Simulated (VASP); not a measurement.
# InSe: molecular dynamics, part 3 of 6

How do the atoms of InSe move at these temperatures? The start is a cell from a database of measured crystal structures.

VASP 6.6.1; LDA; plane waves and PAW (In, Se).

So far. Step 2 (Relax the host): The run ended after 20 ionic steps, 1.814 eV below its first step, once forces and stress met EDIFFG = -0.02. Step 3 (Relax the host again, on a new basis): The start already met the threshold, so nothing moved.

The database entry behind the starting cell differs from later determinations by our own check (c about 1.7 % long), so it need not match the best structure at ambient conditions.

### Step 4. Molecular dynamics, ensemble langevin, n steps 150

System of this step: InSe. The structure is hexagonal, space group P6_3/mmc (No. 194). The conventional cell has a = 3.986 Å, b = 3.986 Å, c = 16.427 Å, α = 90.00°, β = 90.00°, γ = 120.00°. In has 3 Se at 2.64 Å and 1 In at 2.73 Å nearest. Nearest to Se lie 3 In at 2.64 Å. Farther neighbours and most contacts between anions are not listed.

Few k-points, a looser threshold and, at fixed cell, a modest cutoff make many steps affordable, at some cost in the accuracy of forces and more in that of pressure. The electronic smearing is set to the highest ionic temperature of the stage, and to no less than 300 K.

The input, INCAR:

```
SYSTEM = InSe
PREC = Normal
ENCUT = 220
EDIFF = 1E-04
NELM = 120
ISMEAR = -1
SIGMA = 0.1034
LREAL = Auto
ALGO = VeryFast
GGA = CA
NBANDS = 96
LWAVE = .FALSE.
LCHARG = .FALSE.
NCORE = 4
LASPH = .TRUE.
IBRION = 0
NSW = 150
POTIM = 2
TEBEG = 1200
TEEND = 1200
ISYM = 0
ISIF = 2
NELMIN = 4
MAXMIX = 40
NBLOCK = 1
RANDOM_SEED = 751036 0 0
NWRITE = 1
MDALGO = 3
LANGEVIN_GAMMA = 10 10
```

The input, POSCAR:

```
InSe
1.0
    7.9715302994      0.0000000000      0.0000000000
   -3.9857651498      6.9035477464      0.0000000000
    0.0000000000      0.0000000000     16.4271995765
In Se
16 16
Direct
    0.3333333334      0.1666666666      0.8331650889
    0.3333333334      0.6666666666      0.8331650889
    0.8333333334      0.1666666666      0.8331650889
    0.8333333334      0.6666666666      0.8331650889
    0.1666666667      0.3333333334      0.3331650889
    0.1666666667      0.8333333334      0.3331650889
    0.6666666666      0.3333333334      0.3331650889
    0.6666666667      0.8333333334      0.3331650889
    0.3333333334      0.1666666666      0.6668349111
    0.3333333334      0.6666666666      0.6668349111
    0.8333333334      0.1666666666      0.6668349111
    0.8333333334      0.6666666666      0.6668349111
    0.1666666667      0.3333333334      0.1668349111
    0.1666666667      0.8333333334      0.1668349111
    0.6666666666      0.3333333334      0.1668349111
    0.6666666667      0.8333333334      0.1668349111
    0.3333333334      0.1666666666      0.4113092555
    0.3333333334      0.6666666666      0.4113092555
    0.8333333334      0.1666666666      0.4113092555
    0.8333333334      0.6666666666      0.4113092555
    0.1666666667      0.3333333334      0.9113092555
    0.1666666667      0.8333333334      0.9113092555
    0.6666666666      0.3333333334      0.9113092555
    0.6666666667      0.8333333334      0.9113092555
    0.3333333334      0.1666666666      0.0886907445
    0.3333333334      0.6666666666      0.0886907445
    0.8333333334      0.1666666666      0.0886907445
    0.8333333334      0.6666666666      0.0886907445
    0.1666666667      0.3333333334      0.5886907445
    0.1666666667      0.8333333334      0.5886907445
    0.6666666666      0.3333333334      0.5886907445
    0.6666666667      0.8333333334      0.5886907445
```

The input, KPOINTS:

```
Automatic mesh
0
Gamma
1 1 1
0 0 0
```

The projector-augmented-wave data sets are In and Se (LDA family, release 64).

Run with:

```sh
mpirun -np 4 vasp_gam
```

What it wrote:

```text
[banner, memory and clock lines left out]
running    4 mpi-ranks, on    1 nodes
 distrk:  each k-point on    4 cores,    1 groups
 distr:  one band on    4 cores,    1 groups

 POSCAR found type information on POSCAR InSe
 POSCAR found :  2 types and      32 ions
 LDA part: xc-table for (Slater(with rela. corr.)+CA(PZ))
 , standard interpolation
 POSCAR, INCAR and KPOINTS ok, starting setup
 FFT: planning ... GRIDC
 FFT: planning ... GRID_SOFT
 FFT: planning ... GRID
 WAVECAR not read
 prediction of wavefunctions initialized - no I/O
 entering main loop
       N       E                     dE             d eps       ncg     rms          rms(c)
RMM:   1     0.121854768345E+04    0.12185E+04   -0.26161E+04    96   0.541E+02
RMM:   2     0.376393950011E+03   -0.84215E+03   -0.86067E+03    96   0.149E+02
RMM:   3     0.116332676727E+03   -0.26006E+03   -0.33799E+03    96   0.941E+01
RMM:   4    -0.107691222946E+02   -0.12710E+03   -0.13238E+03    96   0.684E+01
RMM:   5    -0.698112441933E+02   -0.59042E+02   -0.51710E+02    96   0.390E+01
RMM:   6    -0.102179828778E+03   -0.32369E+02   -0.23079E+02    96   0.264E+01
RMM:   7    -0.114927563608E+03   -0.12748E+02   -0.10307E+02    96   0.150E+01
RMM:   8    -0.122464165768E+03   -0.75366E+01   -0.51695E+01    96   0.101E+01
RMM:   9    -0.127752863092E+03   -0.52887E+01   -0.46097E+01   217   0.573E+00
RMM:  10    -0.128320707282E+03   -0.56784E+00   -0.42689E+00   224   0.182E+00
RMM:  11    -0.128381239233E+03   -0.60532E-01   -0.50766E-01   233   0.652E-01
RMM:  12    -0.128389515880E+03   -0.82766E-02   -0.77005E-02   220   0.247E-01    0.213E+01
RMM:  13    -0.123449561472E+03    0.49400E+01   -0.10578E+01   322   0.461E+00    0.127E+01
RMM:  14    -0.122549840021E+03    0.89972E+00   -0.16494E+00   260   0.211E+00    0.337E+00
RMM:  15    -0.122458990173E+03    0.90850E-01   -0.12981E-01   192   0.773E-01    0.649E-01
RMM:  16    -0.122462503623E+03   -0.35135E-02   -0.53213E-02   194   0.461E-01    0.365E-01
RMM:  17    -0.122461215739E+03    0.12879E-02   -0.63094E-03   194   0.182E-01    0.965E-02
RMM:  18    -0.122461317336E+03   -0.10160E-03   -0.19929E-03   202   0.799E-02    0.812E-02
RMM:  19    -0.122461329270E+03   -0.11934E-04   -0.27659E-04   134   0.333E-02
      1 T=  1184. E= -.11756577E+03 F= -.12246133E+03 E0= -.12234672E+03  EK= 0.48956E+01 SP= 0.00E+00 SK= 0.00E+00
 bond charge predicted
       N       E                     dE             d eps       ncg     rms          rms(c)
RMM:   1    -0.122436683655E+03    0.24634E-01   -0.24565E+00   192   0.322E+00    0.399E-01
RMM:   2    -0.122453400018E+03   -0.16716E-01   -0.22114E-01   192   0.124E+00    0.218E-01
RMM:   3    -0.122457575417E+03   -0.41754E-02   -0.46887E-02   202   0.464E-01    0.191E-01
RMM:   4    -0.122457340895E+03    0.23452E-03   -0.65508E-03   198   0.186E-01    0.141E-01
RMM:   5    -0.122457303283E+03    0.37612E-04   -0.59801E-03   192   0.140E-01    0.708E-02
RMM:   6    -0.122457016530E+03    0.28675E-03   -0.65604E-04   175   0.554E-02    0.364E-02
RMM:   7    -0.122456973882E+03    0.42647E-04   -0.85634E-04   177   0.487E-02
      2 T=  1182. E= -.11756590E+03 F= -.12245697E+03 E0= -.12234196E+03  EK= 0.48911E+01 SP= 0.00E+00 SK= 0.00E+00
[... from here on, the cycles between the ionic steps are left out ...]
      3 T=  1135. E= -.11773088E+03 F= -.12242626E+03 E0= -.12231069E+03  EK= 0.46954E+01 SP= 0.00E+00 SK= 0.00E+00
      5 T=  1026. E= -.11806610E+03 F= -.12230993E+03 E0= -.12219374E+03  EK= 0.42438E+01 SP= 0.00E+00 SK= 0.00E+00
      7 T=  1006. E= -.11795746E+03 F= -.12211664E+03 E0= -.12199954E+03  EK= 0.41592E+01 SP= 0.00E+00 SK= 0.00E+00
      9 T=   984. E= -.11780212E+03 F= -.12187434E+03 E0= -.12175585E+03  EK= 0.40722E+01 SP= 0.00E+00 SK= 0.00E+00
     11 T=   995. E= -.11746015E+03 F= -.12157767E+03 E0= -.12145709E+03  EK= 0.41175E+01 SP= 0.00E+00 SK= 0.00E+00
     13 T=   966. E= -.11725577E+03 F= -.12125021E+03 E0= -.12112718E+03  EK= 0.39944E+01 SP= 0.00E+00 SK= 0.00E+00
     15 T=   912. E= -.11714907E+03 F= -.12091946E+03 E0= -.12079337E+03  EK= 0.37704E+01 SP= 0.00E+00 SK= 0.00E+00
     17 T=   875. E= -.11696737E+03 F= -.12058472E+03 E0= -.12045502E+03  EK= 0.36173E+01 SP= 0.00E+00 SK= 0.00E+00
     19 T=   822. E= -.11687618E+03 F= -.12027682E+03 E0= -.12014279E+03  EK= 0.34006E+01 SP= 0.00E+00 SK= 0.00E+00
     21 T=   753. E= -.11688122E+03 F= -.11999523E+03 E0= -.11985713E+03  EK= 0.31140E+01 SP= 0.00E+00 SK= 0.00E+00
     23 T=   755. E= -.11667433E+03 F= -.11979738E+03 E0= -.11965584E+03  EK= 0.31231E+01 SP= 0.00E+00 SK= 0.00E+00
     25 T=   867. E= -.11610360E+03 F= -.11969131E+03 E0= -.11954664E+03  EK= 0.35877E+01 SP= 0.00E+00 SK= 0.00E+00
     27 T=   883. E= -.11597594E+03 F= -.11962759E+03 E0= -.11947980E+03  EK= 0.36516E+01 SP= 0.00E+00 SK= 0.00E+00
     29 T=   864. E= -.11602625E+03 F= -.11959830E+03 E0= -.11944783E+03  EK= 0.35720E+01 SP= 0.00E+00 SK= 0.00E+00
     31 T=   931. E= -.11573620E+03 F= -.11958776E+03 E0= -.11943497E+03  EK= 0.38516E+01 SP= 0.00E+00 SK= 0.00E+00
     33 T=  1017. E= -.11534806E+03 F= -.11955270E+03 E0= -.11939729E+03  EK= 0.42046E+01 SP= 0.00E+00 SK= 0.00E+00
     35 T=  1000. E= -.11541201E+03 F= -.11954641E+03 E0= -.11938862E+03  EK= 0.41344E+01 SP= 0.00E+00 SK= 0.00E+00
     37 T=   942. E= -.11562940E+03 F= -.11952467E+03 E0= -.11936446E+03  EK= 0.38953E+01 SP= 0.00E+00 SK= 0.00E+00
     39 T=   953. E= -.11560469E+03 F= -.11954845E+03 E0= -.11938609E+03  EK= 0.39438E+01 SP= 0.00E+00 SK= 0.00E+00
     41 T=   943. E= -.11566512E+03 F= -.11956711E+03 E0= -.11940263E+03  EK= 0.39020E+01 SP= 0.00E+00 SK= 0.00E+00
     43 T=   870. E= -.11599288E+03 F= -.11959081E+03 E0= -.11942444E+03  EK= 0.35979E+01 SP= 0.00E+00 SK= 0.00E+00
     45 T=   801. E= -.11627150E+03 F= -.11958574E+03 E0= -.11941720E+03  EK= 0.33142E+01 SP= 0.00E+00 SK= 0.00E+00
     47 T=   860. E= -.11599633E+03 F= -.11955499E+03 E0= -.11938371E+03  EK= 0.35587E+01 SP= 0.00E+00 SK= 0.00E+00
     49 T=   912. E= -.11573258E+03 F= -.11950323E+03 E0= -.11932874E+03  EK= 0.37707E+01 SP= 0.00E+00 SK= 0.00E+00
     51 T=   907. E= -.11569432E+03 F= -.11944491E+03 E0= -.11926737E+03  EK= 0.37506E+01 SP= 0.00E+00 SK= 0.00E+00
     53 T=   886. E= -.11570025E+03 F= -.11936697E+03 E0= -.11918710E+03  EK= 0.36667E+01 SP= 0.00E+00 SK= 0.00E+00
     55 T=   869. E= -.11570767E+03 F= -.11930223E+03 E0= -.11911989E+03  EK= 0.35946E+01 SP= 0.00E+00 SK= 0.00E+00
     57 T=   991. E= -.11512487E+03 F= -.11922604E+03 E0= -.11904233E+03  EK= 0.41012E+01 SP= 0.00E+00 SK= 0.00E+00
     59 T=   966. E= -.11516271E+03 F= -.11915822E+03 E0= -.11897439E+03  EK= 0.39955E+01 SP= 0.00E+00 SK= 0.00E+00
     61 T=   971. E= -.11507084E+03 F= -.11908703E+03 E0= -.11890466E+03  EK= 0.40162E+01 SP= 0.00E+00 SK= 0.00E+00
     63 T=  1002. E= -.11487602E+03 F= -.11902002E+03 E0= -.11883975E+03  EK= 0.41440E+01 SP= 0.00E+00 SK= 0.00E+00
     65 T=  1032. E= -.11469146E+03 F= -.11896204E+03 E0= -.11878522E+03  EK= 0.42706E+01 SP= 0.00E+00 SK= 0.00E+00
     67 T=  1053. E= -.11454132E+03 F= -.11889735E+03 E0= -.11872323E+03  EK= 0.43560E+01 SP= 0.00E+00 SK= 0.00E+00
     69 T=  1010. E= -.11464184E+03 F= -.11881962E+03 E0= -.11864646E+03  EK= 0.41778E+01 SP= 0.00E+00 SK= 0.00E+00
     71 T=   863. E= -.11513743E+03 F= -.11870841E+03 E0= -.11853552E+03  EK= 0.35710E+01 SP= 0.00E+00 SK= 0.00E+00
     73 T=   871. E= -.11496471E+03 F= -.11856689E+03 E0= -.11839430E+03  EK= 0.36022E+01 SP= 0.00E+00 SK= 0.00E+00
     75 T=   873. E= -.11478818E+03 F= -.11839938E+03 E0= -.11822731E+03  EK= 0.36112E+01 SP= 0.00E+00 SK= 0.00E+00
     77 T=   818. E= -.11485199E+03 F= -.11823424E+03 E0= -.11806256E+03  EK= 0.33823E+01 SP= 0.00E+00 SK= 0.00E+00
     79 T=   786. E= -.11482040E+03 F= -.11806969E+03 E0= -.11789835E+03  EK= 0.32493E+01 SP= 0.00E+00 SK= 0.00E+00
     81 T=   756. E= -.11479985E+03 F= -.11792544E+03 E0= -.11775447E+03  EK= 0.31256E+01 SP= 0.00E+00 SK= 0.00E+00
     83 T=   736. E= -.11473405E+03 F= -.11777683E+03 E0= -.11760682E+03  EK= 0.30428E+01 SP= 0.00E+00 SK= 0.00E+00
     85 T=   839. E= -.11416075E+03 F= -.11763110E+03 E0= -.11746145E+03  EK= 0.34703E+01 SP= 0.00E+00 SK= 0.00E+00
     87 T=   856. E= -.11395760E+03 F= -.11749628E+03 E0= -.11732697E+03  EK= 0.35387E+01 SP= 0.00E+00 SK= 0.00E+00
     89 T=   942. E= -.11351541E+03 F= -.11741223E+03 E0= -.11724340E+03  EK= 0.38968E+01 SP= 0.00E+00 SK= 0.00E+00
     91 T=  1024. E= -.11316614E+03 F= -.11740169E+03 E0= -.11723285E+03  EK= 0.42356E+01 SP= 0.00E+00 SK= 0.00E+00
     93 T=   918. E= -.11363113E+03 F= -.11743034E+03 E0= -.11726198E+03  EK= 0.37992E+01 SP= 0.00E+00 SK= 0.00E+00
     95 T=   866. E= -.11391519E+03 F= -.11749797E+03 E0= -.11732876E+03  EK= 0.35828E+01 SP= 0.00E+00 SK= 0.00E+00
     97 T=   965. E= -.11362961E+03 F= -.11762181E+03 E0= -.11745139E+03  EK= 0.39922E+01 SP= 0.00E+00 SK= 0.00E+00
     99 T=  1142. E= -.11302130E+03 F= -.11774346E+03 E0= -.11757237E+03  EK= 0.47222E+01 SP= 0.00E+00 SK= 0.00E+00
    101 T=  1107. E= -.11327714E+03 F= -.11785784E+03 E0= -.11768644E+03  EK= 0.45807E+01 SP= 0.00E+00 SK= 0.00E+00
    103 T=  1031. E= -.11371453E+03 F= -.11797762E+03 E0= -.11780677E+03  EK= 0.42631E+01 SP= 0.00E+00 SK= 0.00E+00
    105 T=  1053. E= -.11372019E+03 F= -.11807700E+03 E0= -.11790700E+03  EK= 0.43568E+01 SP= 0.00E+00 SK= 0.00E+00
    107 T=  1129. E= -.11347333E+03 F= -.11814227E+03 E0= -.11797455E+03  EK= 0.46689E+01 SP= 0.00E+00 SK= 0.00E+00
    109 T=  1086. E= -.11365550E+03 F= -.11814641E+03 E0= -.11798019E+03  EK= 0.44909E+01 SP= 0.00E+00 SK= 0.00E+00
    111 T=  1139. E= -.11339451E+03 F= -.11810761E+03 E0= -.11794280E+03  EK= 0.47131E+01 SP= 0.00E+00 SK= 0.00E+00
    113 T=  1126. E= -.11336652E+03 F= -.11802418E+03 E0= -.11786038E+03  EK= 0.46577E+01 SP= 0.00E+00 SK= 0.00E+00
    115 T=  1193. E= -.11298536E+03 F= -.11792204E+03 E0= -.11775805E+03  EK= 0.49367E+01 SP= 0.00E+00 SK= 0.00E+00
    117 T=  1170. E= -.11295084E+03 F= -.11779146E+03 E0= -.11762793E+03  EK= 0.48406E+01 SP= 0.00E+00 SK= 0.00E+00
    119 T=  1099. E= -.11310964E+03 F= -.11765523E+03 E0= -.11749236E+03  EK= 0.45456E+01 SP= 0.00E+00 SK= 0.00E+00
    121 T=  1026. E= -.11331549E+03 F= -.11755891E+03 E0= -.11739611E+03  EK= 0.42434E+01 SP= 0.00E+00 SK= 0.00E+00
    123 T=   930. E= -.11364860E+03 F= -.11749735E+03 E0= -.11733394E+03  EK= 0.38487E+01 SP= 0.00E+00 SK= 0.00E+00
    125 T=   907. E= -.11377082E+03 F= -.11752117E+03 E0= -.11735966E+03  EK= 0.37503E+01 SP= 0.00E+00 SK= 0.00E+00
    127 T=   967. E= -.11361020E+03 F= -.11760869E+03 E0= -.11745100E+03  EK= 0.39985E+01 SP= 0.00E+00 SK= 0.00E+00
    129 T=  1010. E= -.11352151E+03 F= -.11769794E+03 E0= -.11754462E+03  EK= 0.41764E+01 SP= 0.00E+00 SK= 0.00E+00
    131 T=   963. E= -.11377818E+03 F= -.11776108E+03 E0= -.11761121E+03  EK= 0.39829E+01 SP= 0.00E+00 SK= 0.00E+00
    133 T=   957. E= -.11387874E+03 F= -.11783760E+03 E0= -.11769173E+03  EK= 0.39589E+01 SP= 0.00E+00 SK= 0.00E+00
    135 T=   962. E= -.11397320E+03 F= -.11795333E+03 E0= -.11781204E+03  EK= 0.39801E+01 SP= 0.00E+00 SK= 0.00E+00
    137 T=   894. E= -.11437124E+03 F= -.11807010E+03 E0= -.11793465E+03  EK= 0.36989E+01 SP= 0.00E+00 SK= 0.00E+00
    139 T=   910. E= -.11445747E+03 F= -.11822113E+03 E0= -.11809193E+03  EK= 0.37637E+01 SP= 0.00E+00 SK= 0.00E+00
    141 T=   983. E= -.11435254E+03 F= -.11841718E+03 E0= -.11829504E+03  EK= 0.40646E+01 SP= 0.00E+00 SK= 0.00E+00
    143 T=  1096. E= -.11408669E+03 F= -.11861999E+03 E0= -.11850511E+03  EK= 0.45333E+01 SP= 0.00E+00 SK= 0.00E+00
    145 T=  1171. E= -.11394038E+03 F= -.11878204E+03 E0= -.11867384E+03  EK= 0.48417E+01 SP= 0.00E+00 SK= 0.00E+00
    147 T=  1210. E= -.11385392E+03 F= -.11885890E+03 E0= -.11875634E+03  EK= 0.50050E+01 SP= 0.00E+00 SK= 0.00E+00
    149 T=  1189. E= -.11396278E+03 F= -.11888016E+03 E0= -.11878353E+03  EK= 0.49174E+01 SP= 0.00E+00 SK= 0.00E+00
 bond charge predicted
 prediction of wavefunctions
       N       E                     dE             d eps       ncg     rms          rms(c)
RMM:   1    -0.118860774897E+03    0.19376E-01   -0.10210E-01   192   0.666E-01    0.811E-02
RMM:   2    -0.118861427607E+03   -0.65271E-03   -0.92725E-03   192   0.255E-01    0.411E-02
RMM:   3    -0.118861576473E+03   -0.14887E-03   -0.17681E-03   189   0.960E-02    0.365E-02
RMM:   4    -0.118861580876E+03   -0.44038E-05   -0.35413E-04   138   0.402E-02
    150 T=  1216. E= -.11383356E+03 F= -.11886158E+03 E0= -.11876779E+03  EK= 0.50280E+01 SP= 0.00E+00 SK= 0.00E+00
 bond charge predicted
 prediction of wavefunctions
 wavefunctions rotated
```

Wall time 18 min (4 MPI ranks of Intel Xeon Platinum 8259CL at 2.50GHz (Skylake/Cascade Lake), shared host); peak memory 0.54 GiB.

From OUTCAR (step 4):

```text
 Found      1 irreducible k-points:

   k-points           NKPTS =      1   k-points in BZ     NKDIM =      1   number of bands    NBANDS=     96

   dimension x,y,z NGX =    30 NGY =   30 NGZ =   60
   dimension x,y,z NGXF=    60 NGYF=   60 NGZF=  120

   ENCUT  =  220.0 eV  16.17 Ry    4.02 a.u.   9.64  9.64 19.87*2*pi/ulx,y,z

   NELECT =     144.0000    total number of electrons

 E-fermi :   3.2537

 k-point     1 :       0.0000    0.0000    0.0000
  band No.  band energies     occupation
    ...
     68       2.3042      1.99979
     69       2.3720      1.99960
     70       2.6496      1.99421
     71       2.7395      1.98625
     72       3.0433      1.76870
     73       3.4979      0.17226
     74       3.6031      0.06588
     75       3.7970      0.01039
     76       3.9594      0.00217
     77       4.0627      0.00080
    ...

  Total       11.5632062     13.9571773     -7.2395857      0.2802517      0.2954976      1.9590474
  in kB       20.4932711     24.7360648    -12.8305930      0.4966853      0.5237054      3.4719859
  external PRESSURE =      10.7995810 kB  Pullay stress =       0.0000000 kB

  energy-cutoff  :      220.00
  volume of cell :      904.02
      direct lattice vectors                 reciprocal lattice vectors
     7.971530299  0.000000000  0.000000000     0.125446428  0.072426529  0.000000000
    -3.985765150  6.903547746  0.000000000     0.000000000  0.144853058  0.000000000
     0.000000000  0.000000000 16.427199577     0.000000000  0.000000000  0.060874648

 POSITION                                       TOTAL-FORCE (eV/Angst)
 -----------------------------------------------------------------------------------
      1.93528      1.13470     14.04903        -0.454506      1.776743     -0.502240
      0.10264      4.55903     14.02519         0.032058     -0.906188     -0.946322
      5.68169      1.46988     13.84127         0.105662      0.673959     -0.109902
      4.27011      5.00577     13.72467        -0.107538      0.904029     -0.624661
     -0.34650      2.21529      5.49621         0.640722     -0.169208     -0.315936
     -1.95618      5.48734      5.57213        -0.134892      0.142043     -0.575050
      3.98837      2.11144      5.04381        -0.333020     -0.236359      0.794895
      1.44960      5.63193      6.02546         0.766945     -0.187802     -1.075354
      2.35482      1.05565     11.39224        -0.208934      0.415501     -1.559195
     -0.08248      4.64638     10.95840        -1.080362     -1.102825      1.154356
      5.96743      1.76107     11.12170         0.984297     -0.541365      0.269587
      4.05522      5.22142     10.86585         0.042432      0.530586      0.290454
      0.04247      1.83676      2.66048        -0.358771      0.399437      0.185180
     -1.55365      5.99643      2.84194        -0.333937     -0.171528      0.294618
      4.16569      2.43019      2.42453         0.705050      0.608639     -0.024108
      2.25177      5.80364      2.93666        -1.126445      0.352795      1.157049
      1.94575      1.03600      6.60372        -0.286820      0.464530     -0.147081
     -0.32102      4.66683      8.09382        -0.522856     -0.888730      1.366373
      5.72706      1.20083      6.90548        -0.138955     -0.004759      0.240899
      3.94502      4.27711      6.47141        -0.456942      0.571475      0.360686
     -0.20697      1.79814     15.42808         0.094514      0.680638     -0.048489
     -1.41790      6.10072     15.35758        -0.181068     -1.324471      1.401257
      3.69423      2.98881     15.08256         0.095496     -1.182302      0.556903
      2.00868      6.04651     14.75632         0.445839     -0.613933      0.191214
      2.23342      1.31693      1.27706        -0.883688     -0.543221     -0.333645
      0.23028      4.36800      1.97296         0.234425     -0.319085     -0.590237
      5.63311      0.79243      1.05087         0.534047     -0.128176      0.046588
      4.24148      5.02474      1.64865         0.847543     -0.447510     -0.715313
      0.57054      2.24121      9.20596         0.009235     -1.049729     -0.175942
     -2.09731      6.29106      8.79231        -0.408617      1.368789      0.623498
      3.96198      2.80199     10.06301        -0.517488     -0.252092     -0.657970
      1.58432      6.15564      9.98402         2.005680      1.193318     -0.513933
 -----------------------------------------------------------------------------------
    total drift:                                0.009107      0.013201      0.018180

  FREE ENERGIE OF THE ION-ELECTRON SYSTEM (eV)
  ---------------------------------------------------
  free  energy   TOTEN  =      -118.8615808764 eV

  energy  without entropy=     -118.6740055514  energy(sigma->0) =     -118.76779321

[... 3 further parts left out ...]
```

[end of part 3 of 6]

[Lines on the potential files, build, host, timing and source positions are cut from VASP's logs without a mark.]

[Logs are printed without paths, hosts, clocks, repeated set-up lines and the standing remarks that a program may print on its own settings, such as how far it seeks lower states.]

[Hosts, paths, dates, database ids (printed as entryN), source tags and the programs' standing remarks are cut or masked in the printed files.]

[Runs that stopped without an error message from VASP are left out.]
